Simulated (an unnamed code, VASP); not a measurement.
# Cross-check of Ti2Sn between VASP and the unnamed code, part 2 of 2

Aim: how closely do two programs agree when they are given the same cell, functional and k mesh? The two relaxations start from unlike cells of this crystal (the structure described is the unnamed code's start), so only their ends are compared.

VASP 6.6.1 and the unnamed code.

So far: The starting structure; the unnamed code: relaxation of cell and atoms, BLYP with D3(BJ); VASP: relaxation of cell and atoms, BLYP with D3(BJ).

## (3) VASP: relaxation of cell and atoms, BLYP with D3(BJ) (continued)

Level of this step: BLYP with D3(BJ); plane waves and PAW (Ti_sv, Sn_d) (VASP).

Numbers of over 12 decimals in the logs are rounded to 6 here.

Parts of OUTCAR (step 3):

```text
ion  position               nearest neighbor table
   1  0.333  0.667  0.750-   6 2.68   6 2.68   6 2.68   5 2.75   5 2.75
   2  0.667  0.333  0.250-   5 2.68   5 2.68   5 2.68   6 2.75   6 2.75
   3  0.000  0.000  0.000-   4 2.75   4 2.75   6 3.02   5 3.02   6 3.02   5 3.02   6 3.02   5 3.02

  LATTYP: Found a hexagonal cell.
 ALAT       =     4.6498358815
 C/A-ratio  =     1.1824181543

 Subroutine GETGRP returns: Found 24 space group operations
 (whereof 12 operations were pure point group operations)

The static configuration has the point symmetry D_3d.
 The point group associated with its full space group is D_6h.

 Found     48 irreducible k-points:

   k-points           NKPTS =     48   k-points in BZ     NKDIM =     48   number of bands    NBANDS=     47

   dimension x,y,z NGX =    36 NGY =   36 NGZ =   40
   dimension x,y,z NGXF=    72 NGYF=   72 NGZF=   80

   ENCUT  =  500.0 eV  36.75 Ry    6.06 a.u.   8.48  8.48 10.02*2*pi/ulx,y,z

   NELECT =      76.0000    total number of electrons

 k-points in reciprocal lattice and weights: Automatic mesh
   0.00000000  0.00000000  0.00000000       0.002
   0.11111111  0.00000000  0.00000000       0.012
   0.22222222  0.00000000  0.00000000       0.012
   0.33333333  0.00000000  0.00000000       0.012
   0.44444444  0.00000000  0.00000000       0.012
   0.11111111  0.11111111  0.00000000       0.012
   0.22222222  0.11111111  0.00000000       0.025
   0.33333333  0.11111111  0.00000000       0.025
   0.44444444  0.11111111  0.00000000       0.012
[...]
0.33333333  0.22222222  0.50000000       0.025
   0.33333333  0.33333333  0.50000000       0.004

 Edisp (eV)   -8.67283

 average (electrostatic) potential at core
       1 -69.7973       2 -69.7973       3 -69.6419       4 -69.6419       5 -95.9626
       6 -95.9626

 E-fermi :  10.9399

 k-point     1 :       0.0000    0.0000    0.0000
  band No.  band energies     occupation
    ...
     34       9.5335      2.00000
     35       9.7880      2.00000
     36       9.7880      2.00000
     37      10.0141      2.00000
     38      10.0141      2.00000
     39      11.9159      0.00000
     40      11.9159      0.00000
     41      12.1705      0.00000
     42      12.7422      0.00000
     43      12.9788      0.00000
    ...

 k-point     2 :       0.1111    0.0000    0.0000
  band No.  band energies     occupation
    ...
     34       9.7060      2.00000
     35       9.8254      2.00000
     36       9.8402      2.00000
     37       9.9543      2.00000
     38      10.0190      2.00000
     39      11.8672      0.00000
     40      11.8733      0.00000
     41      12.0963      0.00000
     42      12.6785      0.00000
     43      12.8065      0.00000
    ...

 k-point     3 :       0.2222    0.0000    0.0000
  band No.  band energies     occupation
    ...
     34       9.4738      2.00000
     35       9.7425      2.00000
     36       9.9885      2.00000
     37      10.0378      2.00000
     38      10.2625      2.00000
     39      11.7268      0.00000
     40      11.7414      0.00000
     41      11.8585      0.00000
     42      12.3788      0.00000
     43      12.5442      0.00000
    ...

 Edisp (eV)   -8.67421

  Total      -0.00031    -0.00031     0.01189    -0.00000    -0.00000     0.00000
  in kB      -0.00483    -0.00483     0.18501    -0.00000    -0.00000     0.00000
  external pressure =        0.06 kB  Pullay stress =        0.00 kB

  energy-cutoff  :      500.00
  volume of cell :      102.93
      direct lattice vectors                 reciprocal lattice vectors
     4.650110976  0.000000000 -0.000000000     0.215048631  0.124158391 -0.000000000
    -2.325055488  4.027114032  0.000000000    -0.000000000  0.248316783 -0.000000000
     0.000000000  0.000000000  5.496565227     0.000000000  0.000000000  0.181931799

 POSITION                                       TOTAL-FORCE (eV/Angst)
 -----------------------------------------------------------------------------------
      0.00000      2.68474      4.12242        -0.000000     -0.000000     -0.000000
      2.32506      1.34237      1.37414         0.000000      0.000000      0.000000
      4.65011      0.00000     -0.00000         0.000000     -0.000000      0.000000
      4.65011      0.00000      2.74828         0.000000     -0.000000      0.000000
      0.00000      2.68474      1.37414         0.000000     -0.000000      0.000000
      2.32506      1.34237      4.12242         0.000000      0.000000      0.000000
 -----------------------------------------------------------------------------------
    total drift:                                0.000000     -0.000243      0.000001

  FREE ENERGIE OF THE ION-ELECTRON SYSTEM (eV)
  ---------------------------------------------------
  free  energy   TOTEN  =       -42.8247818884 eV

  energy  without entropy=      -42.8247818884  energy(sigma->0) =      -42.82478189

 reached required accuracy - stopping structural energy minimisation

 total charge
# of ion       s       p       d       tot
------------------------------------------
    1        2.184   6.136   2.081  10.400
    2        2.184   6.136   2.081  10.400
    3        2.191   6.099   2.041  10.331
    4        2.191   6.099   2.041  10.331
    5        1.142   1.527  10.032  12.701
    6        1.142   1.527  10.032  12.701
--------------------------------------------------
tot         11.034  27.525  28.307  66.865

[... 3 further parts left out ...]
```

CONTCAR:

```
Ti2Sn
   1.00000000000000
     4.6501109757287962    0.0000000000000034   -0.0000000000000000
    -2.3250554878143919    4.0271140319544694    0.0000000000000000
     0.0000000000000000    0.0000000000000000    5.4965652273125034
  Ti              Sn
     4     2
Direct
     0.3333333746999969    0.6666667494000009    0.7500000000000000
     0.6666666253000031    0.3333332505999991    0.2500000000000000
     1.0000000000000000    0.0000000000000000    0.0000000000000000
     1.0000000000000000    0.0000000000000000    0.5000000000000000
     0.3333333746999969    0.6666667494000009    0.2500000000000000
     0.6666666253000031    0.3333332505999991    0.7500000000000000
```

## (4) Comparison

Known differences besides the potentials themselves: the cutoff is 420 eV in the unnamed code and 500 eV in VASP; the unnamed code makes its cores anew for this functional, VASP keeps those of its PBE data sets; VASP's log shows a relativistic correction to its local exchange, the unnamed code's none; the unnamed code adds a Pulay correction to the stress that steers its cell, VASP none. Total energies have different zeros and are not compared.

Compared:

```tsv
quantity	unnamed code	VASP	difference
volume (Å³)	102.77	102.93	-0.16 %
edge a after relaxation, in the typed setting (Å)	4.647	4.650	-0.06 %
edge c after relaxation, in the typed setting (Å)	5.495	5.497	-0.04 %
```

## (5) Summary of results

| Property | Result |
| --- | --- |
| difference in volume (relaxation of cell and atoms, BLYP with D3(BJ)) | -0.16 % |

The difference in volume is -0.16 % (relaxation of cell and atoms, BLYP with D3(BJ)), within the 1.2 % picked in this series as the mark of a large difference, as far as the stopping tolerances let one tell. 2 further pairs of this series are not shown here. How closely two codes agree says nothing of how well the functional describes the real material.

Measured cost of the runs behind these results (cell relaxation, BLYP+D3(BJ), Ti2Sn, 6 atoms, k-mesh 9×9×6), on shared hosts:

| program | cutoff | hardware | wall time |
| --- | --- | --- | --- |
| VASP | 500 eV | 2 MPI ranks of Intel Xeon Platinum 8488C (Sapphire Rapids) | not given |
| unnamed code | 420 eV | 8 threads of Intel Xeon Platinum 8259CL at 2.50GHz (Skylake/Cascade Lake) | 17 s |

[Lines on the potential files, build, host, timing and source positions are cut from VASP's logs without a mark.]

[Logs are printed without paths, hosts, clocks, repeated set-up lines and the standing remarks that a program may print on its own settings, such as how far it seeks lower states.]

[Hosts, paths, dates, database ids (printed as entryN), source tags and the programs' standing remarks are cut or masked in the printed files.]

[VASP runs that did not converge can be left out without a line of their own.]
